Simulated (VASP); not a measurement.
# OsRu (P-6m2) in VASP: notebook, part 2 of 2

VASP 6.6.1. The steps go on from the part before.

## Step 4: Relaxation of shape and atoms at fixed volume, PBEsol

This run uses another cell than the first one, of 11.08 Å³/atom.

Contents of INCAR:

```
SYSTEM = OsRu
PREC = Accurate ; ENCUT = 600
EDIFF = 1E-7 ; ISMEAR = -1
SIGMA = 0.05 ; LREAL = .FALSE.
LASPH = .TRUE. ; NELM = 60
ALGO = Normal ; ISIF = 4
LWAVE = .FALSE. ; LCHARG = .FALSE.
GGA = PS ; IBRION = 2
NSW = 50 ; EDIFFG = -0.01
```

Contents of KPOINTS:

```
regular mesh
0
G
  15 15 9
  0 0 0
```

Contents of POSCAR:

```
OsRu
1.0
    2.5315322593      0.0000000000      0.0000000000
   -1.2657661297      2.1923712471      0.0000000000
    0.0000000000      0.0000000000      3.9920635143
Ru Os
1 1
Direct
    0.0000000000      0.0000000000      0.0000000000
    0.3333333333      0.6666666667      0.5000000000
```

Potentials or basis: VASP PAW PBE potentials, release 64 (Ru_pv, Os).

Launch:

```console
$ cat potpaw_PBE.64/Ru_pv/POTCAR potpaw_PBE.64/Os/POTCAR > POTCAR
$ mpirun -np 1 vasp_std > vasp.out
```

OUTCAR:

```text
SYSTEM = OsRu
   PREC = Accurate
   ENCUT = 600
   EDIFF = 1E-7
   ISMEAR = -1
   LREAL = .FALSE.
   LASPH = .TRUE.
   NELM = 60
   ISIF = 4
   GGA = PS
   IBRION = 2
   NSW = 50
   EDIFFG = -0.01

 ion  position               nearest neighbor table
   1  0.000  0.000  0.000-   2 2.47   2 2.47   2 2.47   2 2.47   2 2.47   2 2.47
   2  0.333  0.667  0.500-   1 2.47   1 2.47   1 2.47   1 2.47   1 2.47   1 2.47

  LATTYP: Found a hexagonal cell.
 ALAT       =     2.5315322593
 C/A-ratio  =     1.5769356680

  Lattice vectors:

 A1 = (   2.5315322593,   0.0000000000,   0.0000000000)
 A2 = (  -1.2657661297,   2.1923712471,   0.0000000000)
 A3 = (   0.0000000000,   0.0000000000,   3.9920635143)

Analysis of symmetry for initial positions (statically):
=====================================================================
 Subroutine PRICEL returns:
[... 269 lines left out ...]
      8      11.2757      2.00000
      9      12.1430      2.00000
     10      12.1430      2.00000
     11      13.0503      2.00000
     12      13.0503      2.00000
     13      15.8699      0.00000
     14      17.0354      0.00000
[... 401 lines left out ...]
      2     -28.5128      2.00000
      3     -28.4661      2.00000
      4       6.7663      2.00000
      5       7.3570      2.00000
      6       8.3401      2.00000
      7      10.4294      2.00000
      8      10.7254      2.00000
      9      11.4707      2.00000
     10      12.9732      2.00000
     11      16.6251      0.00000
     12      17.4043      0.00000
     13      17.5794      0.00000
     14      22.0751      0.00000
     15      23.3059      0.00000

 [... further k-points ...]

------------------------ aborting loop because EDIFF is reached ----------------------------------------

  FORCE on cell =-STRESS in cart. coord.  units (eV):
  Direction    XX          YY          ZZ          XY          YZ          ZX
  --------------------------------------------------------------------------------------
  -------------------------------------------------------------------------------------
  Total       18.5763637     18.5763637     18.5715481     -0.0000000     -0.0000000      0.0000000
  in kB     1343.3101065   1343.3101066   1342.9618735     -0.0000000     -0.0000000      0.0000000
  external PRESSURE =    1343.1940289 kB  Pullay stress =       0.0000000 kB
[... 17 lines left out ...]
  FREE ENERGIE OF THE ION-ELECTRON SYSTEM (eV)
  ---------------------------------------------------
  free  energy   TOTEN  =       -20.6841524027 eV

  energy  without entropy=      -20.6754994681  energy(sigma->0) =      -20.67982594

 reached required accuracy - stopping structural energy minimisation
```

OSZICAR:

```text
N       E                     dE             d eps       ncg     rms          rms(c)
DAV:   1     0.216140527595E+03    0.21614E+03   -0.13999E+04  4050   0.174E+03
DAV:   2    -0.157505912889E+02   -0.23189E+03   -0.22604E+03  4505   0.499E+02
DAV:   3    -0.218612056174E+02   -0.61106E+01   -0.59784E+01  4764   0.800E+01
[... 30 lines left out ...]
DAV:   5    -0.206841507317E+02   -0.65117E-04   -0.12968E-03  4217   0.333E-01    0.140E-01
DAV:   6    -0.206841544001E+02   -0.36683E-05   -0.93288E-05  6082   0.839E-02    0.777E-02
DAV:   7    -0.206841528806E+02    0.15195E-05   -0.34879E-05  4725   0.627E-02    0.169E-02
DAV:   8    -0.206841524088E+02    0.47184E-06   -0.30760E-06  5114   0.178E-02    0.756E-03
DAV:   9    -0.206841524027E+02    0.60895E-08   -0.53369E-08  2597   0.249E-03
   3 F= -.20684152E+02 E0= -.20679826E+02  d E =-.591611E-02
```

It took 52 s on 1 thread of AMD EPYC 9R45 (Zen 5), shared host; peak memory 0.16 GiB.

What came out:

```yaml
Free_energy: -20.6842 eV
Energy_gained_by_relaxing: 3.0 meV/atom
Ionic_steps: 3
Pressure_after_relaxing: 134.3 GPa
Band_gap_on_the_k_mesh: zero (bands 11 and 12 overlap by 4.40 eV)
```

The path:
```csv
step,energy change (eV),largest force (eV/Å),pressure (GPa),volume (Å³)
1,0.0000,0.0000,134.67,22.16
2,0.0336,0.0000,134.28,22.16
3,-0.0059,0.0000,134.32,22.16
```

Final structure:
```
CELL_PARAMETERS angstrom
2.52222 0.00000 0.00000
-1.26111 2.18430 0.00000
0.00000 0.00000 4.02161
ATOMIC_POSITIONS crystal
Ru 0.00000 0.00000 0.00000
Os 0.33333 0.66667 0.50000
```

Caveat: the PAW data sets were made with another functional, which shifts forces and pressure a little; spin-orbit coupling is left out, which moves the levels of the heavy elements.

## Step 5: Relaxation of shape and atoms at fixed volume, PBEsol

This run uses another cell than the first one, of 12.46 Å³/atom.

Contents of INCAR:

```
ALGO     = Normal         # electronic algorithm
EDIFF    = 1E-6           # SCF threshold, eV
EDIFFG   = -0.01          # ionic threshold
ENCUT    = 600            # plane-wave cutoff, eV
GGA      = PS             # functional
IBRION   = 2              # ionic algorithm
ISIF     = 4              # what is computed and relaxed
ISMEAR   = -1             # smearing method
LASPH    = T              # aspherical terms in the spheres
LCHARG   = F              # write CHGCAR
LREAL    = F              # projectors in reciprocal space
LWAVE    = F              # write WAVECAR
NELM     = 100            # most SCF steps
NSW      = 50             # ionic steps
PREC     = Accurate       # precision mode
SIGMA    = 0.05           # smearing width, eV
```

Contents of KPOINTS:

```
k-points
0
Gamma
  15 15 9
```

Contents of POSCAR:

```
OsRu
1.0
    2.6328996501      0.0000000000      0.0000000000
   -1.3164498250      2.2801579826      0.0000000000
    0.0000000000      0.0000000000      4.1519133683
Ru Os
1 1
Direct
    0.0000000000      0.0000000000      0.0000000000
    0.3333333333      0.6666666667      0.5000000000
```

Potentials or basis: VASP PAW PBE potentials, release 64 (Ru_pv, Os).

Launch:

```console
$ cat potpaw_PBE.64/Ru_pv/POTCAR potpaw_PBE.64/Os/POTCAR > POTCAR
$ mpirun -np 1 vasp_std > vasp.out
```

OUTCAR:

```text
EDIFF = 1E-6
   EDIFFG = -0.01
   ENCUT = 600
   GGA = PS
   IBRION = 2
   ISIF = 4
   ISMEAR = -1
   LASPH = T
   LREAL = F
   NELM = 100
   NSW = 50
   PREC = Accurate

 ion  position               nearest neighbor table
   1  0.000  0.000  0.000-   2 2.57   2 2.57   2 2.57   2 2.57   2 2.57   2 2.57
   2  0.333  0.667  0.500-   1 2.57   1 2.57   1 2.57   1 2.57   1 2.57   1 2.57

  LATTYP: Found a hexagonal cell.
 ALAT       =     2.6328996501
 C/A-ratio  =     1.5769356679

  Lattice vectors:

 A1 = (   2.6328996501,   0.0000000000,   0.0000000000)
 A2 = (  -1.3164498250,   2.2801579826,   0.0000000000)
 A3 = (   0.0000000000,   0.0000000000,   4.1519133683)

Analysis of symmetry for initial positions (statically):
=====================================================================
 Subroutine PRICEL returns:
 Original cell was already a primitive cell.

 Routine SETGRP: Setting up the symmetry group for a
 hexagonal supercell.

 Subroutine GETGRP returns: Found 12 space group operations
 (whereof 12 operations were pure point group operations)
 out of a pool of 24 trial point group operations.

The static configuration has the point symmetry D_3h.

Analysis of symmetry for dynamics (positions and initial velocities):
=====================================================================
 Subroutine PRICEL returns:
 Original cell was already a primitive cell.

 Routine SETGRP: Setting up the symmetry group for a
 hexagonal supercell.

 Subroutine GETGRP returns: Found 12 space group operations
 (whereof 12 operations were pure point group operations)
 out of a pool of 24 trial point group operations.

The dynamic configuration has the point symmetry D_3h.

 Subroutine INISYM returns: Found 12 space group operations
 (whereof 12 operations are pure point group operations),
 and found     1 'primitive' translations

[... 136 lines left out ...]

 Free energy of the ion-electron system (eV)
  ---------------------------------------------------
  ext. energy  EPLUGINS =         0.00000000
  ---------------------------------------------------
  free energy    TOTEN  =       -22.14467315 eV

  energy without entropy =      -22.13430147  energy(sigma->0) =      -22.13948731

------------------------ aborting loop because EDIFF is reached ----------------------------------------

  FORCE on cell =-STRESS in cart. coord.  units (eV):
  Direction    XX          YY          ZZ          XY          YZ          ZX
  --------------------------------------------------------------------------------------
  -------------------------------------------------------------------------------------
  Total        6.5647662      6.5647662      7.3168271      0.0000000      0.0000000      0.0000000
  in kB      421.9707224    421.9707224    470.3117677      0.0000000      0.0000000      0.0000000
  external PRESSURE =     438.0844042 kB  Pullay stress =       0.0000000 kB
[... 59 lines left out ...]
--------------------------------------- Ionic step        3  -------------------------------------------

 number of electron      22.0000002 magnetization

 Free energy of the ion-electron system (eV)
  ---------------------------------------------------
  ext. energy  EPLUGINS =         0.00000000
  ---------------------------------------------------
  free energy    TOTEN  =       -22.14634440 eV

  energy without entropy =      -22.13597150  energy(sigma->0) =      -22.14115795

 E-fermi :  12.7080     XC(G=0): -14.8234

 val. band max:       12.6994569802   @ k =   0.4667   0.0667   0.3333
 cond. band min:      12.7186429581   @ k =   0.2667   0.2000   0.0000
 fundamental gap:      0.0191859779
 Fermi energy:        12.7079587792

 k-point     1 :       0.0000    0.0000    0.0000
  band No.  band energies     occupation
      1     -30.6378      2.00000
      2     -30.0052      2.00000
      3     -30.0052      2.00000
      4       2.1160      2.00000
      5       5.0141      2.00000
      6       9.4285      2.00000
      7       9.4285      2.00000
      8       9.6472      2.00000
      9      10.3318      2.00000
     10      10.3318      2.00000
     11      11.0473      2.00000
     12      11.0473      2.00000
     13      13.3955      0.00000
     14      14.4473      0.00000
[... 401 lines left out ...]
      2     -30.5107      2.00000
      3     -30.4652      2.00000
      4       5.7672      2.00000
      5       6.1418      2.00000
      6       6.8383      2.00000
      7       8.8333      2.00000
      8       8.8607      2.00000
      9       9.6835      2.00000
     10      11.0006      2.00000
     11      14.0938      0.00000
     12      14.7285      0.00000
     13      14.9103      0.00000
     14      18.7564      0.00000
     15      19.8405      0.00000

 [... further k-points ...]

------------------------ aborting loop because EDIFF is reached ----------------------------------------

  FORCE on cell =-STRESS in cart. coord.  units (eV):
  Direction    XX          YY          ZZ          XY          YZ          ZX
  --------------------------------------------------------------------------------------
  -------------------------------------------------------------------------------------
  Total        6.7982005      6.7982005      6.7966712      0.0000000      0.0000000      0.0000000
  in kB      436.9754331    436.9754331    436.8771368      0.0000000      0.0000000      0.0000000
  external PRESSURE =     436.9426677 kB  Pullay stress =       0.0000000 kB
[... 17 lines left out ...]
  FREE ENERGIE OF THE ION-ELECTRON SYSTEM (eV)
  ---------------------------------------------------
  free  energy   TOTEN  =       -22.1463443957 eV

  energy  without entropy=      -22.1359715025  energy(sigma->0) =      -22.14115795

 reached required accuracy - stopping structural energy minimisation
```

Run time: 71 s. Hardware: 1 thread of AMD EPYC 9R45 (Zen 5), shared host; peak memory 0.18 GiB.

Results:

| Quantity | Value |
| --- | --- |
| Free energy | -22.1463 eV |
| Energy gained by relaxing | 0.8 meV/atom |
| Ionic steps | 3 |
| Pressure after relaxing | 43.7 GPa |
| Band gap on the k mesh | zero (bands 11 and 12 overlap by 3.64 eV) |

The path:
| step | energy change (eV) | largest force (eV/Å) | pressure (GPa) | volume (Å³) |
| --- | --- | --- | --- | --- |
| 1 | 0.0000 | 0.0000 | 43.81 | 24.93 |
| 2 | 0.0032 | 0.0000 | 43.50 | 24.93 |
| 3 | -0.0017 | 0.0000 | 43.69 | 24.93 |

Final structure:
```cif
data_structure
_symmetry_space_group_name_H-M 'P 1'
_symmetry_Int_Tables_number 1
_cell_length_a 2.6270
_cell_length_b 2.6270
_cell_length_c 4.1706
_cell_angle_alpha 90.000
_cell_angle_beta 90.000
_cell_angle_gamma 120.000
_cell_volume 24.93
loop_
_atom_site_label
_atom_site_type_symbol
_atom_site_fract_x
_atom_site_fract_y
_atom_site_fract_z
_atom_site_occupancy
Ru1 Ru 0.00000 0.00000 0.00000 1
Os1 Os 0.33333 0.66667 0.50000 1
```

Caveat: the PAW data sets were made with another functional, which shifts forces and pressure a little; spin-orbit coupling is left out, which moves the levels of the heavy elements.

## Step 6: The runs side by side

| task | cell | cutoff (eV) | gap on the mesh (eV) | pressure (GPa) |
| --- | --- | --- | --- | --- |
| single point | a = 2.725, b = 2.725, c = 4.306 Å, angles 90.0, 90.0, 120.0°, 2 atoms | 520 | none | -6.3 |
| relaxation of shape and atoms at fixed volume | relaxed from a = 2.532, b = 2.532, c = 3.992 Å, angles 90.0, 90.0, 120.0°, 2 atoms | 600 | none | 134.3 |
| relaxation of shape and atoms at fixed volume | relaxed from a = 2.633, b = 2.633, c = 4.152 Å, angles 90.0, 90.0, 120.0°, 2 atoms | 600 | none | 43.7 |

Alike in all rows: level PBEsol; potentials or basis VASP PAW PBE potentials, release 64 (Ru_pv, Os); no spin polarisation; k mesh 15 × 15 × 9; smearing fermi-dirac 0.05 eV.

Caveats: the PAW data sets were made with another functional, which shifts forces and pressure a little; spin-orbit coupling is left out, which moves the levels of the heavy elements; the cell stands under tension (at least some runs).

Total energies depend on the potentials used, so only differences within one code and one set of settings carry meaning.

The gap in the log of VASP goes by the Fermi energy; the results here count the filled bands.